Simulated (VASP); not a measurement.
# Pt: RPA pressure from two volumes

Pt, Fm-3m (no. 225), 1 atom in the cell. PBE, RPA total energies; PAW potentials Pt_GW (PBE set).

k mesh of the exchange step: 6 × 6 × 6; Volumes (share of the given one): 0.97, 1.03; Procedure: DFT and exact exchange, then all-in-one ACFDT on the same mesh.

## Input

INCAR.step1:
```
SYSTEM = Pt
ISMEAR = 0
SIGMA = 0.05
EDIFF = 1E-8
PREC = Accurate
LASPH = .TRUE.
LREAL = .FALSE.
LCHARG = .FALSE.
ENCUT = 350
GGA = PE
LWAVE = .TRUE.
ALGO = Normal
KPAR = 4
```

INCAR.step2:
```
SYSTEM = Pt
ISMEAR = 0
SIGMA = 0.05
EDIFF = 1E-8
PREC = Accurate
LASPH = .TRUE.
LREAL = .FALSE.
LCHARG = .FALSE.
ENCUT = 350
GGA = PE
ALGO = Eigenval
NELM = 1
LWAVE = .FALSE.
PRECFOCK = Fast
LHFCALC = .TRUE.
AEXX = 1.0
ALDAC = 0.0
AGGAC = 0.0
KPAR = 4
```

INCAR.step3:
```
SYSTEM = Pt
ISMEAR = 0
SIGMA = 0.05
EDIFF = 1E-8
PREC = Accurate
LASPH = .TRUE.
LREAL = .FALSE.
LCHARG = .FALSE.
ENCUT = 350
GGA = PE
ALGO = ACFDT
NOMEGA = 24
LWAVE = .FALSE.
PRECFOCK = Fast
ESF_SPLINES = .TRUE.
```

KPOINTS:
```
Automatic mesh
0
Gamma
  6 6 6
  0 0 0
```

POSCAR.step1:
```
Pt
1.0
    0.0000000000      1.9410915750      1.9410915750
    1.9410915750      0.0000000000      1.9410915750
    1.9410915750      1.9410915750      0.0000000000
Pt
1
Direct
    0.0000000000      0.0000000000      0.0000000000
```

POSCAR.step4:
```
Pt
1.0
    0.0000000000      1.9803161142      1.9803161142
    1.9803161142      0.0000000000      1.9803161142
    1.9803161142      1.9803161142      0.0000000000
Pt
1
Direct
    0.0000000000      0.0000000000      0.0000000000
```

Commands (each step's output is kept before the next begins):
```
cat potpaw_PBE.64/Pt_GW/POTCAR > POTCAR
cp INCAR.step1 INCAR
cp POSCAR.step1 POSCAR
mpirun -np 4 vasp_std > vasp.out
cp INCAR.step2 INCAR
mpirun -np 4 vasp_std > vasp.out
rm WAVECAR CHG
cp INCAR.step3 INCAR
mpirun -np 4 vasp_std > vasp.out
rm WAVECAR CHG
cp INCAR.step1 INCAR
cp POSCAR.step4 POSCAR
mpirun -np 4 vasp_std > vasp.out
cp INCAR.step2 INCAR
mpirun -np 4 vasp_std > vasp.out
rm WAVECAR CHG
cp INCAR.step3 INCAR
mpirun -np 4 vasp_std > vasp.out
```

## Result

- RPA pressure (GPa): -0.7
- Volumes (Å³/atom): 14.627, 15.532
- Energy, smaller less larger volume (meV/atom): -4.0
- Pressure with exact exchange and no correlation (GPa): 0.9
- Pressure from correlation alone (GPa): -1.6
- Pressure in PBE (GPa): 6.7

The pressure is the energy difference between the two volumes (0.97 and 1.03 of the given one) over their difference.

VASP 6.6.1 took 514 s on 4 cores (AMD EPYC 7R13 (Zen 3)), a shared host.
